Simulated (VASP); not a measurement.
# KSr3 (Fm-3m) in VASP: further runs

KSr3 is run at these levels: r2SCAN; tasks: single point.

Program: VASP 6.6.1. These are calculated values, not measurements. Logs are shortened: lines on timing, memory, paths and dates and some standing lists are left out, and cuts for length are marked.

## Step 1: The cell of the first run

It takes space group Fm-3m (No. 225, cubic). Conventional cell: a = 9.962 Å, b = 9.962 Å, c = 9.962 Å, α = 90.00°, β = 90.00°, γ = 90.00°. K (site symmetry m-3m) has 14 Sr at 4.31 to 4.98 Å within 5.7 Å. Within 5.7 Å of Sr (site symmetry -43m) lie 4 K at 4.31 Å and 10 Sr at 4.31 to 4.98 Å. Sr (site symmetry m-3m) has 8 Sr at 4.31 Å and 6 K at 4.98 Å within 5.7 Å.

## Step 2: Single point, r2SCAN

File POSCAR:

```
KSr3
1.0
    0.0000000000      4.9808562136      4.9808562136
    4.9808562136      0.0000000000      4.9808562136
    4.9808562136      4.9808562136      0.0000000000
K Sr
1 3
Direct
    0.0000000000      0.0000000000      0.0000000000
    0.2500000000      0.2500000000      0.2500000000
    0.7500000000      0.7500000000      0.7500000000
    0.5000000000      0.5000000000      0.5000000000
```

File INCAR.step1:

```
SYSTEM = KSr3
PREC = Accurate
ENCUT = 520
ISMEAR = -1
SIGMA = 0.1
LREAL = .FALSE.
LASPH = .TRUE.
NELM = 100
NBANDS = 28
GGA = PE
ALGO = Normal
EDIFF = 1E-4
LWAVE = .TRUE.
LCHARG = .FALSE.
```

File INCAR.step2:

```
SYSTEM = KSr3
PREC = Accurate
ENCUT = 520
EDIFF = 1E-6
ISMEAR = -1
SIGMA = 0.1
LREAL = .FALSE.
LASPH = .TRUE.
NELM = 100
ALGO = Normal
ISIF = 2
LWAVE = .FALSE.
LCHARG = .FALSE.
METAGGA = R2SCAN
LMIXTAU = .TRUE.
NBANDS = 28
ISTART = 1
```

File KPOINTS:

```
regular mesh
0
G
  4 4 4
  0 0 0
```

Potentials or basis: VASP PAW PBE potentials, release 64 (K_sv, Sr_sv).

On the command line:

```console
> cat potpaw_PBE.64/K_sv/POTCAR potpaw_PBE.64/Sr_sv/POTCAR > POTCAR
> cp INCAR.step1 INCAR
> mpirun -np 1 vasp_std > vasp.out
> cp INCAR.step2 INCAR
> mpirun -np 1 vasp_std > vasp.out
```

OUTCAR:

```text
SYSTEM = KSr3
   PREC = Accurate
   ENCUT = 520
   EDIFF = 1E-6
   ISMEAR = -1
   LREAL = .FALSE.
   LASPH = .TRUE.
   NELM = 100
   ISIF = 2
   METAGGA = R2SCAN
   ISTART = 1

 ion  position               nearest neighbor table
   1  0.000  0.000  0.000-   2 4.31   3 4.31   3 4.31   3 4.31   3 4.31   2 4.31   2 4.31   2 4.31

   2  0.250  0.250  0.250-   1 4.31   4 4.31   1 4.31   1 4.31   1 4.31   4 4.31   4 4.31   4 4.31
                             3 4.98   3 4.98   3 4.98   3 4.98   3 4.98   3 4.98
   3  0.750  0.750  0.750-   1 4.31   4 4.31   4 4.31   4 4.31   4 4.31   1 4.31   1 4.31   1 4.31
                             2 4.98   2 4.98   2 4.98   2 4.98   2 4.98   2 4.98
   4  0.500  0.500  0.500-   2 4.31   3 4.31   2 4.31   2 4.31   2 4.31   3 4.31   3 4.31   3 4.31

  LATTYP: Found a face centered cubic cell.
 ALAT       =     9.9617124272

  Lattice vectors:

 A1 = (   0.0000000000,   4.9808562136,   4.9808562136)
 A2 = (   4.9808562136,   0.0000000000,   4.9808562136)
 A3 = (   4.9808562136,   4.9808562136,   0.0000000000)

Analysis of symmetry for initial positions (statically):
=====================================================================
 Subroutine PRICEL returns:
 Original cell was already a primitive cell.

 Routine SETGRP: Setting up the symmetry group for a
 face centered cubic supercell.

 Subroutine GETGRP returns: Found 48 space group operations
 (whereof 48 operations were pure point group operations)
 out of a pool of 48 trial point group operations.

The static configuration has the point symmetry O_h .

Analysis of symmetry for dynamics (positions and initial velocities):
=====================================================================
 Subroutine PRICEL returns:
 Original cell was already a primitive cell.

 Routine SETGRP: Setting up the symmetry group for a
 face centered cubic supercell.

 Subroutine GETGRP returns: Found 48 space group operations
 (whereof 48 operations were pure point group operations)
 out of a pool of 48 trial point group operations.

The dynamic configuration has the point symmetry O_h .

 Subroutine INISYM returns: Found 48 space group operations
 (whereof 48 operations are pure point group operations),
 and found     1 'primitive' translations

----------------------------------------------------------------------------------------

                                     Primitive cell

  volume of cell :     247.1394

  direct lattice vectors                    reciprocal lattice vectors
     0.000000000  4.980856214  4.980856214    -0.100384347  0.100384347  0.100384347
     4.980856214  0.000000000  4.980856214     0.100384347 -0.100384347  0.100384347
     4.980856214  4.980856214  0.000000000     0.100384347  0.100384347 -0.100384347

  length of vectors
     7.043994410  7.043994410  7.043994410     0.173870790  0.173870790  0.173870790

  position of ions in fractional coordinates (direct lattice)
     0.000000000  0.000000000  0.000000000
     0.250000000  0.250000000  0.250000000
     0.750000000  0.750000000  0.750000000
     0.500000000  0.500000000  0.500000000

  ion indices of the primitive-cell ions
   primitive index   ion index
                 1           1
                 2           2
                 3           3
                 4           4

----------------------------------------------------------------------------------------

 KPOINTS: regular mesh

Automatic generation of k-mesh.
 Grid dimensions read from file:
 generate k-points for:    4    4    4

 Generating k-lattice:

  Cartesian coordinates                     Fractional coordinates (reciprocal lattice)
    -0.025096087  0.025096087  0.025096087     0.250000000  0.000000000  0.000000000
     0.025096087 -0.025096087  0.025096087     0.000000000  0.250000000  0.000000000
     0.025096087  0.025096087 -0.025096087     0.000000000  0.000000000  0.250000000

  Length of vectors
     0.043467697  0.043467697  0.043467697

  Shift w.r.t. Gamma in fractional coordinates (k-lattice)
     0.000000000  0.000000000  0.000000000

 Subroutine IBZKPT returns following result:
 ===========================================

 Found      8 irreducible k-points:

 Following reciprocal coordinates:
            Coordinates               Weight
  0.000000  0.000000  0.000000      1.000000
  0.250000  0.000000  0.000000      8.000000
  0.500000  0.000000  0.000000      4.000000
  0.250000  0.250000  0.000000      6.000000
  0.500000  0.250000  0.000000     24.000000
 -0.250000  0.250000  0.000000     12.000000
  0.500000  0.500000  0.000000      3.000000
 -0.250000  0.500000  0.250000      6.000000
   k-points           NKPTS =      8   k-points in BZ     NKDIM =      8   number of bands    NBANDS=     28
   number of dos      NEDOS =    301   number of ions     NIONS =      4
   total plane-waves  NPLWV = 157464
   dimension x,y,z NGX =    54 NGY =   54 NGZ =   54
   dimension x,y,z NGXF=   108 NGYF=  108 NGZF=  108
   ions per type =               1   3
   NGX,Y,Z   is equivalent  to a cutoff of  12.74, 12.74, 12.74 a.u.
   NGXF,Y,Z  is equivalent  to a cutoff of  25.49, 25.49, 25.49 a.u.
 SYSTEM =  KSr3
   PREC   = accura    normal or accurate (medium, high low for compatibility)
   ISTART =      1    job   : 0-new  1-cont  2-samecut
   ICHARG =      0    charge: 1-file 2-atom 10-const
   ISPIN  =      1    spin polarized calculation?
   LNONCOLLINEAR =      F non collinear calculations
   LSORBIT =      F    spin-orbit coupling
   LASPH  =      T    aspherical Exc in radial PAW
   ENCUT  =  520.0 eV  38.22 Ry    6.18 a.u.  13.10 13.10 13.10*2*pi/ulx,y,z
   NELM   =    100;   NELMIN=  2; NELMDL=  0     # of ELM steps
   EDIFF  = 0.1E-05   stopping-criterion for ELM
   LREAL  =      F    real-space projection
   EDIFFG = 0.1E-04   stopping-criterion for IOM
   NSW    =      0    number of steps for IOM
   IBRION =     -1    ionic relax: 0-MD 1-quasi-New 2-CG
   NFREE  =      0    steps in history (QN), initial steepest desc. (CG)
   ISIF   =      2    stress and relaxation
   ISYM   =      2    0-nonsym 1-usesym 2-fastsym
   POTIM  = 0.5000    time-step for ionic-motion
   TEBEG  =    0.0;   TEEND  =   0.0 temperature during run
   PSTRESS=    0.0 pullay stress
   NELECT =      39.0000    total number of electrons
   NUPDOWN=      -1.0000    fix difference up-down
   EMIN   =  10.00;   EMAX   =-10.00  energy-range for DOS
   EFERMI =   0.00;   METHOD = LEGACY
   ISMEAR =    -1;   SIGMA  =   0.10  broadening in eV -4-tet -1-fermi 0-gaus
   EFERMI_NEDOS =   21; number of points for ismear=-14 and -15
   IALGO  =     38    algorithm
   IMIX   =      4    mixing-type and parameters
     AMIX     =   0.40;   BMIX     =  1.00
     AMIX_MAG =   1.60;   BMIX_MAG =  1.00
  volume/ion in A,a.u.               =      61.78       416.94
  Fermi-wavevector in a.u.,A,eV,Ry     =   0.884672  1.671788 10.648530  0.782645
  Thomas-Fermi vector in A             =   2.005603
   LORBIT       =      0    0 simple, 1 ext, 2 COOP (PROOUT), +10 PAW based schemes
   METAGGA = R2SCAN    functional components
   LHFCALC =     F    Hartree Fock is set to
   AEXX    =    0.0000 exact exchange contribution
   IVDW    =     0    specifies the selected vdW correction
   LEPSILON=     F    determine dielectric tensor
   LRPA    =     F    only Hartree local field effects (RPA)
 non-spin polarized calculation
  energy-cutoff  :      520.00
  volume of cell :      247.14
 maximum number of plane-waves:      6710
 NGX is ok and might be reduce to    54
   NGX = 27   NGY = 27   NGZ = 27

 number of electron      38.9999999 magnetization

 Free energy of the ion-electron system (eV)
  ---------------------------------------------------
  ext. energy  EPLUGINS =         0.00000000
  ---------------------------------------------------
  free energy    TOTEN  =       -50.90514155 eV

  energy without entropy =      -50.73949990  energy(sigma->0) =      -50.82232072

 E-fermi :   1.0030     XC(G=0):  -7.1877

 val. band max:        0.9525325545   @ k =   0.2500   0.2500   0.0000
 cond. band min:       1.1353485341   @ k =   0.5000   0.5000   0.0000
 fundamental gap:      0.1828159796
 Fermi energy:         1.0029909505

 k-point     1 :       0.0000    0.0000    0.0000
  band No.  band energies     occupation
      1     -37.5230      2.00000
      2     -37.5212      2.00000
      3     -37.3678      2.00000
      4     -31.8312      2.00000
      5     -18.8620      2.00000
      6     -18.8620      2.00000
[... 20 lines left out ...]
     27       3.9744      0.00000
     28       3.9744      0.00000

 k-point     2 :       0.2500    0.0000    0.0000
  band No.  band energies     occupation
      1     -37.5227      2.00000
      2     -37.5214      2.00000
      3     -37.3679      2.00000
      4     -31.8312      2.00000
      5     -18.8658      2.00000
      6     -18.8634      2.00000
[... 20 lines left out ...]
     27       3.5676      0.00000
     28       3.5676      0.00000

 k-point     3 :       0.5000    0.0000    0.0000
  band No.  band energies     occupation
      1     -37.5220      2.00000
      2     -37.5220      2.00000
      3     -37.3680      2.00000
      4     -31.8312      2.00000
      5     -18.8648      2.00000
      6     -18.8648      2.00000
[... 20 lines left out ...]
     27       2.9385      0.00000
     28       2.9385      0.00000

 k-point     4 :       0.2500    0.2500    0.0000
  band No.  band energies     occupation
      1     -37.5226      2.00000
      2     -37.5215      2.00000
      3     -37.3679      2.00000
      4     -31.8312      2.00000
      5     -18.8714      2.00000
      6     -18.8714      2.00000
[... 20 lines left out ...]
     27       3.5697      0.00000
     28       4.0722      0.00000

 k-point     5 :       0.5000    0.2500    0.0000
  band No.  band energies     occupation
      1     -37.5222      2.00000
      2     -37.5218      2.00000
      3     -37.3680      2.00000
      4     -31.8312      2.00000
      5     -18.8728      2.00000
      6     -18.8718      2.00000
[... 20 lines left out ...]
     27       2.9928      0.00000
     28       3.3729      0.00000

 k-point     6 :      -0.2500    0.2500    0.0000
  band No.  band energies     occupation
      1     -37.5223      2.00000
      2     -37.5217      2.00000
      3     -37.3680      2.00000
      4     -31.8312      2.00000
      5     -18.8714      2.00000
      6     -18.8658      2.00000
[... 20 lines left out ...]
     27       3.2665      0.00000
     28       3.4940      0.00000

 k-point     7 :       0.5000    0.5000    0.0000
  band No.  band energies     occupation
      1     -37.5222      2.00000
      2     -37.5217      2.00000
      3     -37.3681      2.00000
      4     -31.8312      2.00000
      5     -18.8780      2.00000
      6     -18.8780      2.00000
[... 20 lines left out ...]
     27       3.2704      0.00000
     28       3.2704      0.00000

 k-point     8 :      -0.2500    0.5000    0.2500
  band No.  band energies     occupation
      1     -37.5220      2.00000
      2     -37.5220      2.00000
      3     -37.3681      2.00000
      4     -31.8312      2.00000
      5     -18.8786      2.00000
      6     -18.8653      2.00000
[... 20 lines left out ...]
     27       2.9666      0.00000
     28       3.6090      0.00000

------------------------ aborting loop because EDIFF is reached ----------------------------------------

  FORCE on cell =-STRESS in cart. coord.  units (eV):
  Direction    XX          YY          ZZ          XY          YZ          ZX
  --------------------------------------------------------------------------------------
  -------------------------------------------------------------------------------------
  Total       -0.4435709     -0.4435709     -0.4435709     -0.0000000      0.0000000     -0.0000000
  in kB       -2.8756207     -2.8756207     -2.8756207     -0.0000000      0.0000000     -0.0000000
  external PRESSURE =      -2.8756207 kB  Pullay stress =       0.0000000 kB

 VOLUME and BASIS-vectors are now :
 -----------------------------------------------------------------------------
  energy-cutoff  :      520.00
  volume of cell :      247.14
      direct lattice vectors                 reciprocal lattice vectors
     0.000000000  4.980856214  4.980856214    -0.100384347  0.100384347  0.100384347
     4.980856214  0.000000000  4.980856214     0.100384347 -0.100384347  0.100384347
     4.980856214  4.980856214  0.000000000     0.100384347  0.100384347 -0.100384347

 POSITION                                       TOTAL-FORCE (eV/Angst)
 -----------------------------------------------------------------------------------
      0.00000      0.00000      0.00000        -0.000000      0.000000      0.000000
      2.49043      2.49043      2.49043         0.000000     -0.000000      0.000000
      7.47128      7.47128      7.47128         0.000000      0.000000     -0.000000
      4.98086      4.98086      4.98086        -0.000000      0.000000      0.000000
 -----------------------------------------------------------------------------------
    total drift:                                0.000000      0.000000     -0.000000

  FREE ENERGIE OF THE ION-ELECTRON SYSTEM (eV)
  ---------------------------------------------------
  free  energy   TOTEN  =       -50.9051415479 eV

  energy  without entropy=      -50.7394998982  energy(sigma->0) =      -50.82232072
```

It took 10 min on 1 thread of Intel Xeon 8259CL, shared host; peak memory 0.44 GiB.

What came out:

```yaml
Free_energy: -50.9051 eV
Pressure: -0.3 GPa
Band_gap_on_the_k_mesh: zero (an odd number of electrons rules out a gap without spin polarisation)
```

Levels at points of the mesh, in eV from the Fermi level:
```
           k point  band 17  band 18  band 19  band 20  band 21  band 22
(0.00, 0.00, 0.00)    -3.46     0.28     0.28     0.46     0.46     0.46
(0.50, 0.00, 0.00)    -2.23    -1.88     0.29     0.29     0.39     0.39
(0.50, 0.50, 0.00)    -1.77    -1.60    -0.73    -0.47     0.13     0.13
```

Caveat: the PAW data sets were made with another functional, which shifts forces and pressure a little.

## Step 3: Single point, r2SCAN

This run uses another cell than the first one, of 63.35 Å³/atom.

File POSCAR:

```
KSr3
1.0
    0.0000000000      5.0225389566      5.0225389566
    5.0225389566      0.0000000000      5.0225389566
    5.0225389566      5.0225389566      0.0000000000
K Sr
1 3
Direct
    0.0000000000      0.0000000000      0.0000000000
    0.2500000000      0.2500000000      0.2500000000
    0.7500000000      0.7500000000      0.7500000000
    0.5000000000      0.5000000000      0.5000000000
```

File INCAR.step1:

```
SYSTEM = KSr3
ALGO     = Normal         ! electronic algorithm
EDIFF    = 1E-4           ! SCF threshold, eV
ENCUT    = 520            ! plane-wave cutoff, eV
GGA      = PE             ! functional
ISMEAR   = -1             ! smearing method
LASPH    = .True.         ! aspherical terms in the spheres
LCHARG   = .False.        ! write CHGCAR
LREAL    = .False.        ! projectors in reciprocal space
LWAVE    = .True.         ! write WAVECAR
NBANDS   = 28             ! bands
NELM     = 100            ! most SCF steps
PREC     = Accurate       ! precision mode
SIGMA    = 0.1            ! smearing width, eV
```

File INCAR.step2:

```
SYSTEM = KSr3
ALGO     = Normal         ! electronic algorithm
EDIFF    = 1E-6           ! SCF threshold, eV
ENCUT    = 520            ! plane-wave cutoff, eV
ISIF     = 2              ! what is computed and relaxed
ISMEAR   = -1             ! smearing method
ISTART   = 1            
LASPH    = .True.         ! aspherical terms in the spheres
LCHARG   = .False.        ! write CHGCAR
LMIXTAU  = .True.       
LREAL    = .False.        ! projectors in reciprocal space
LWAVE    = .False.        ! write WAVECAR
METAGGA  = R2SCAN         ! meta-GGA
NBANDS   = 28             ! bands
NELM     = 100            ! most SCF steps
PREC     = Accurate       ! precision mode
SIGMA    = 0.1            ! smearing width, eV
```

File KPOINTS:

```
k-points
0
Gamma
  4 4 4
  0 0 0
```

Potentials or basis: VASP PAW PBE potentials, release 64 (K_sv, Sr_sv).

On the command line:

```console
> cat potpaw_PBE.64/K_sv/POTCAR potpaw_PBE.64/Sr_sv/POTCAR > POTCAR
> cp INCAR.step1 INCAR
> mpirun -np 1 vasp_std > vasp.out
> cp INCAR.step2 INCAR
> mpirun -np 1 vasp_std > vasp.out
```

Run time: 11 min. Hardware: 1 thread of Intel Xeon 8259CL, shared host; peak memory 0.45 GiB.

The run converged. Its results:

```
Free energy            : -50.8905 eV
Pressure               : -0.5 GPa
Band gap on the k mesh : zero (an odd number of electrons rules out a gap without spin polarisation)
```

Levels at points of the mesh, in eV from the Fermi level:
| k point | band 17 | band 18 | band 19 | band 20 | band 21 | band 22 |
| --- | --- | --- | --- | --- | --- | --- |
| (0.00, 0.00, 0.00) | -3.42 | 0.31 | 0.31 | 0.46 | 0.46 | 0.46 |
| (0.50, 0.00, 0.00) | -2.22 | -1.87 | 0.30 | 0.30 | 0.39 | 0.39 |
| (0.50, 0.50, 0.00) | -1.76 | -1.59 | -0.72 | -0.45 | 0.11 | 0.11 |

Caveat: the PAW data sets were made with another functional, which shifts forces and pressure a little.
